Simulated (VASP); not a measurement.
# CrTe2 (P-3m1) in VASP: notebook

CrTe2 is run at these levels: PBEsol; tasks: single point.

Program: VASP 6.6.1. These are calculated values, not measurements. Logs are shortened: lines on timing, memory, paths and dates and some standing lists are left out, and cuts for length are marked.

## (1) The cell of the first run

The structure is trigonal, space group P-3m1 (No. 164). The conventional cell has a = 3.958 Å, b = 3.958 Å, c = 6.351 Å, α = 90.00°, β = 90.00°, γ = 120.00°. Cr (site symmetry -3m) has 6 Te at 2.77 Å within 3.7 Å. Within 3.7 Å of Te (site symmetry 3m) lie 3 Cr at 2.77 Å.

## (2) Single point, PBEsol, collinear spin, ferromagnetic start

File INCAR:

```
SYSTEM = CrTe2
PREC = Accurate
ENCUT = 520
EDIFF = 1E-6
ISMEAR = -1
SIGMA = 0.15
LREAL = .False.
LASPH = .True.
NELM = 150
ALGO = Normal
ISIF = 2
LWAVE = .False.
LCHARG = .False.
ISPIN = 2
MAGMOM = 2.1 0 0
LORBIT = 11
LMAXMIX = 4
GGA = PS
NBANDS = 23
```

File KPOINTS:

```
Automatic mesh
0
Gamma
  9 9 5
  0 0 0
```

File POSCAR:

```
CrTe2
1.0
    3.9575223794      0.0000000000      0.0000000000
   -1.9787611948      3.4273149203      0.0000000000
    0.0000000000      0.0000000000      6.3508211134
Cr Te
1 2
Direct
    0.0000000000      0.0000000000      0.5000000000
    0.3333333333      0.6666666667      0.2521245300
    0.6666666667      0.3333333333      0.7478754700
```

Potentials or basis: VASP PAW PBE potentials, release 64 (Cr_pv, Te).

Run with:

```console
$ cat potpaw_PBE.64/Cr_pv/POTCAR potpaw_PBE.64/Te/POTCAR > POTCAR
$ mpirun -np 1 vasp_std > vasp.out
```

OUTCAR:

```text
SYSTEM = CrTe2
   PREC = Accurate
   ENCUT = 520
   EDIFF = 1E-6
   ISMEAR = -1
   LREAL = .False.
   LASPH = .True.
   NELM = 150
   ISIF = 2
   ISPIN = 2
   LORBIT = 11
   GGA = PS

 ion  position               nearest neighbor table
   1  0.000  0.000  0.500-   3 2.77   2 2.77   3 2.77   2 2.77   3 2.77   2 2.77
   2  0.333  0.667  0.252-   1 2.77   1 2.77   1 2.77
   3  0.667  0.333  0.748-   1 2.77   1 2.77   1 2.77

  LATTYP: Found a hexagonal cell.
 ALAT       =     3.9575223794
 C/A-ratio  =     1.6047467341

  Lattice vectors:

 A1 = (   3.9575223794,   0.0000000000,   0.0000000000)
 A2 = (  -1.9787611948,   3.4273149203,   0.0000000000)
 A3 = (   0.0000000000,   0.0000000000,   6.3508211134)

Analysis of symmetry for initial positions (statically):
=====================================================================
 Subroutine PRICEL returns:
 Original cell was already a primitive cell.

 Routine SETGRP: Setting up the symmetry group for a
 hexagonal supercell.

 Subroutine GETGRP returns: Found 12 space group operations
 (whereof 12 operations were pure point group operations)
 out of a pool of 24 trial point group operations.

The static configuration has the point symmetry D_3d.

Analysis of symmetry for dynamics (positions and initial velocities):
=====================================================================
 Subroutine PRICEL returns:
 Original cell was already a primitive cell.

 Routine SETGRP: Setting up the symmetry group for a
 hexagonal supercell.

 Subroutine GETGRP returns: Found 12 space group operations
 (whereof 12 operations were pure point group operations)
 out of a pool of 24 trial point group operations.

The dynamic configuration has the point symmetry D_3d.

Analysis of structural, dynamic, and magnetic symmetry:
=====================================================================
 Subroutine PRICEL returns:
 Original cell was already a primitive cell.

 Routine SETGRP: Setting up the symmetry group for a
 hexagonal supercell.

 Subroutine GETGRP returns: Found 12 space group operations
 (whereof 12 operations were pure point group operations)
 out of a pool of 24 trial point group operations.

The overall configuration has the point symmetry D_3d.

 Subroutine INISYM returns: Found 12 space group operations
 (whereof 12 operations are pure point group operations),
 and found     1 'primitive' translations

----------------------------------------------------------------------------------------

                                     Primitive cell

  volume of cell :      86.1405

  direct lattice vectors                    reciprocal lattice vectors
     3.957522379  0.000000000  0.000000000     0.252683347  0.145886799  0.000000000
    -1.978761195  3.427314920  0.000000000     0.000000000  0.291773596  0.000000000
     0.000000000  0.000000000  6.350821113     0.000000000  0.000000000  0.157459954

  length of vectors
     3.957522379  3.957522385  6.350821113     0.291773597  0.291773596  0.157459954

  position of ions in fractional coordinates (direct lattice)
     0.000000000  0.000000000  0.500000000
     0.333333333  0.666666667  0.252124530
     0.666666667  0.333333333  0.747875470

  ion indices of the primitive-cell ions
   primitive index   ion index
                 1           1
                 2           2
                 3           3

----------------------------------------------------------------------------------------

 KPOINTS: Automatic mesh

Automatic generation of k-mesh.
 Grid dimensions read from file:
 generate k-points for:    9    9    5

 Generating k-lattice:

  Cartesian coordinates                     Fractional coordinates (reciprocal lattice)
     0.028075927  0.016209644  0.000000000     0.111111111  0.000000000  0.000000000
     0.000000000  0.032419288  0.000000000     0.000000000  0.111111111  0.000000000
     0.000000000  0.000000000  0.031491991     0.000000000  0.000000000  0.200000000

  Length of vectors
     0.032419289  0.032419288  0.031491991

  Shift w.r.t. Gamma in fractional coordinates (k-lattice)
     0.000000000  0.000000000  0.000000000

 Subroutine IBZKPT returns following result:
 ===========================================

 Found     50 irreducible k-points:

 Following reciprocal coordinates:
            Coordinates               Weight
  0.000000  0.000000  0.000000      1.000000
  0.111111  0.000000  0.000000      6.000000
  0.222222 -0.000000  0.000000      6.000000
  0.333333 -0.000000  0.000000      6.000000
  0.444444 -0.000000  0.000000      6.000000
  0.111111  0.111111  0.000000      6.000000
[... 16 lines left out ...]
  0.222222  0.111111  0.200000     12.000000
 -0.111111  0.333333  0.200000     12.000000
 [... further k-points ...]
   k-points           NKPTS =     50   k-points in BZ     NKDIM =     50   number of bands    NBANDS=     23
   number of dos      NEDOS =    301   number of ions     NIONS =      3
   total plane-waves  NPLWV =  43200
   dimension x,y,z NGX =    30 NGY =   30 NGZ =   48
   dimension x,y,z NGXF=    60 NGYF=   60 NGZF=   96
   ions per type =               1   2
   NGX,Y,Z   is equivalent  to a cutoff of  12.60, 12.60, 12.56 a.u.
   NGXF,Y,Z  is equivalent  to a cutoff of  25.20, 25.20, 25.13 a.u.
 SYSTEM =  CrTe2
   PREC   = accura    normal or accurate (medium, high low for compatibility)
   ISTART =      0    job   : 0-new  1-cont  2-samecut
   ICHARG =      2    charge: 1-file 2-atom 10-const
   ISPIN  =      2    spin polarized calculation?
   LNONCOLLINEAR =      F non collinear calculations
   LSORBIT =      F    spin-orbit coupling
   LASPH  =      T    aspherical Exc in radial PAW
   ENCUT  =  520.0 eV  38.22 Ry    6.18 a.u.   7.36  7.36 11.81*2*pi/ulx,y,z
   NELM   =    150;   NELMIN=  2; NELMDL= -5     # of ELM steps
   EDIFF  = 0.1E-05   stopping-criterion for ELM
   LREAL  =      F    real-space projection
[... 7 lines left out ...]
   TEBEG  =    0.0;   TEEND  =   0.0 temperature during run
   PSTRESS=    0.0 pullay stress
   NELECT =      24.0000    total number of electrons
   NUPDOWN=      -1.0000    fix difference up-down
   EMIN   =  10.00;   EMAX   =-10.00  energy-range for DOS
   EFERMI =   0.00;   METHOD = LEGACY
   ISMEAR =    -1;   SIGMA  =   0.15  broadening in eV -4-tet -1-fermi 0-gaus
   EFERMI_NEDOS =   21; number of points for ismear=-14 and -15
   IALGO  =     38    algorithm
   IMIX   =      4    mixing-type and parameters
     AMIX     =   0.40;   BMIX     =  1.00
     AMIX_MAG =   1.60;   BMIX_MAG =  1.00
  volume/ion in A,a.u.               =      28.71       193.77
  Fermi-wavevector in a.u.,A,eV,Ry     =   1.069242  2.020575 15.555258  1.143279
  Thomas-Fermi vector in A             =   2.204916
   LORBIT       =     11    0 simple, 1 ext, 2 COOP (PROOUT), +10 PAW based schemes
   GGA     = PS    functional components
   LHFCALC =     F    Hartree Fock is set to
   AEXX    =    0.0000 exact exchange contribution
   IVDW    =     0    specifies the selected vdW correction
   LEPSILON=     F    determine dielectric tensor
   LRPA    =     F    only Hartree local field effects (RPA)
 spin polarized calculation
  energy-cutoff  :      520.00
  volume of cell :       86.14
 maximum number of plane-waves:      2346
 NGX is ok and might be reduce to    30
   NGX = 15   NGY = 15   NGZ = 23

 number of electron      24.0000008 magnetization       2.5059732

 Free energy of the ion-electron system (eV)
  ---------------------------------------------------
  ext. energy  EPLUGINS =         0.00000000
  ---------------------------------------------------
  free energy    TOTEN  =       -17.53198621 eV

  energy without entropy =      -17.39673248  energy(sigma->0) =      -17.46435934

 E-fermi :   5.1565     XC(G=0):  -9.5975

 val. band max:        5.1035011552   @ k =   0.3333  -0.0000   0.4000
 cond. band min:       5.1580650675   @ k =   0.0000   0.1111   0.2000
 fundamental gap:      0.0545639122
 Fermi energy:         5.1564702125

 spin component 1

 k-point     1 :       0.0000    0.0000    0.0000
  band No.  band energies     occupation
      1     -38.5649      1.00000
      2     -38.5619      1.00000
      3     -38.5619      1.00000
      4      -6.6635      1.00000
      5      -5.0655      1.00000
      6       0.5779      1.00000
[... 15 lines left out ...]
     22      14.0255      0.00000
     23      14.9626      0.00000

 k-point     2 :       0.1111    0.0000    0.0000
  band No.  band energies     occupation
      1     -38.5647      1.00000
      2     -38.5626      1.00000
      3     -38.5620      1.00000
      4      -6.5481      1.00000
      5      -5.0185      1.00000
      6       0.7205      1.00000
[... 564 lines left out ...]
 k-point    24 :      -0.1111    0.3333    0.2000
  band No.  band energies     occupation
      1     -38.5654      1.00000
      2     -38.5641      1.00000
      3     -38.5629      1.00000
      4      -5.8436      1.00000
      5      -4.9491      1.00000
      6       1.5503      1.00000
[... 15 lines left out ...]
     22      13.3269      0.00000
     23      13.9570      0.00000

 [... further k-points ...]

 spin component 2

 k-point     1 :       0.0000    0.0000    0.0000
  band No.  band energies     occupation
      1     -35.7237      1.00000
      2     -35.6950      1.00000
      3     -35.6950      1.00000
      4      -6.7554      1.00000
      5      -5.2410      1.00000
      6       0.7291      1.00000
[... 15 lines left out ...]
     22      15.3050      0.00000
     23      15.3512      0.00000

 k-point     2 :       0.1111    0.0000    0.0000
  band No.  band energies     occupation
      1     -35.7235      1.00000
      2     -35.6959      1.00000
      3     -35.6952      1.00000
      4      -6.6439      1.00000
      5      -5.1927      1.00000
      6       0.8700      1.00000
[... 564 lines left out ...]
 k-point    24 :      -0.1111    0.3333    0.2000
  band No.  band energies     occupation
      1     -35.7227      1.00000
      2     -35.6994      1.00000
      3     -35.6964      1.00000
      4      -5.9645      1.00000
      5      -5.1126      1.00000
      6       1.6809      1.00000
[... 15 lines left out ...]
     22      14.2661      0.00000
     23      15.2233      0.00000

 [... further k-points ...]
[... 5 lines left out ...]
  --------------------------------------------------------------------------------------
  -------------------------------------------------------------------------------------
  Total       -3.7187898     -3.7187898     -3.3757990      0.0000000      0.0000000      0.0000000
  in kB      -69.1679568    -69.1679569    -62.7884689      0.0000001      0.0000000      0.0000000
  external PRESSURE =     -67.0414609 kB  Pullay stress =       0.0000000 kB

 VOLUME and BASIS-vectors are now :
 -----------------------------------------------------------------------------
  energy-cutoff  :      520.00
  volume of cell :       86.14
      direct lattice vectors                 reciprocal lattice vectors
     3.957522379  0.000000000  0.000000000     0.252683347  0.145886799  0.000000000
    -1.978761195  3.427314920  0.000000000     0.000000000  0.291773596  0.000000000
     0.000000000  0.000000000  6.350821113     0.000000000  0.000000000  0.157459954

 POSITION                                       TOTAL-FORCE (eV/Angst)
 -----------------------------------------------------------------------------------
      0.00000      0.00000      3.17541         0.000000      0.000000     -0.000000
     -0.00000      2.28488      1.60120         0.000000     -0.000000      0.650452
      1.97876      1.14244      4.74962        -0.000000      0.000000     -0.650452
 -----------------------------------------------------------------------------------
    total drift:                                0.000000     -0.000000      0.000000

  FREE ENERGIE OF THE ION-ELECTRON SYSTEM (eV)
  ---------------------------------------------------
  free  energy   TOTEN  =       -17.5319862131 eV

  energy  without entropy=      -17.3967324766  energy(sigma->0) =      -17.46435934

 total charge

# of ion       s       p       d       tot
------------------------------------------
    1        0.264   6.203   4.077  10.544
    2        1.387   1.914   0.030   3.331
    3        1.387   1.914   0.030   3.331
--------------------------------------------------
tot          3.037  10.031   4.138  17.206

 magnetization (x)

# of ion       s       p       d       tot
------------------------------------------
    1        0.040   0.024   2.808   2.872
    2       -0.005  -0.194   0.005  -0.193
    3       -0.005  -0.194   0.005  -0.193
--------------------------------------------------
tot          0.030  -0.364   2.819   2.486
```

It took 1.7 min on 1 thread of Intel Xeon 6975P-C (Granite Rapids), shared host; peak memory 0.33 GiB.

What came out:

```yaml
Free_energy: -17.5320 eV
Pressure: -6.7 GPa
Largest_force: 0.650 eV/Å
Net_moment: 2.51 μB per cell
Site_moments: Cr +2.87; Te -0.19 μB
Valence_electrons_inside_the_program's_atomic_spheres: Cr 10.54; Te 3.33
```

Forces in eV/Å, atoms in the order of the input:
```
Cr   0.000  0.000  0.000
Te   0.000  0.000  0.650
Te   0.000  0.000 -0.650
```

Caveat: the cell stands under tension; an empty level that is flat over the whole mesh marks a ghost state of the potentials, not a band; the PAW data sets were made with another functional, which shifts forces and pressure a little; spin-orbit coupling is left out, which moves the levels of the heavy elements; this functional lacks dispersion, which binds layers or chains, so the pressure and a relaxed spacing across them are unreliable; a cell with one magnetic atom can't hold antiferromagnetic order, which such compounds often take.

[end of part 1 of 2]
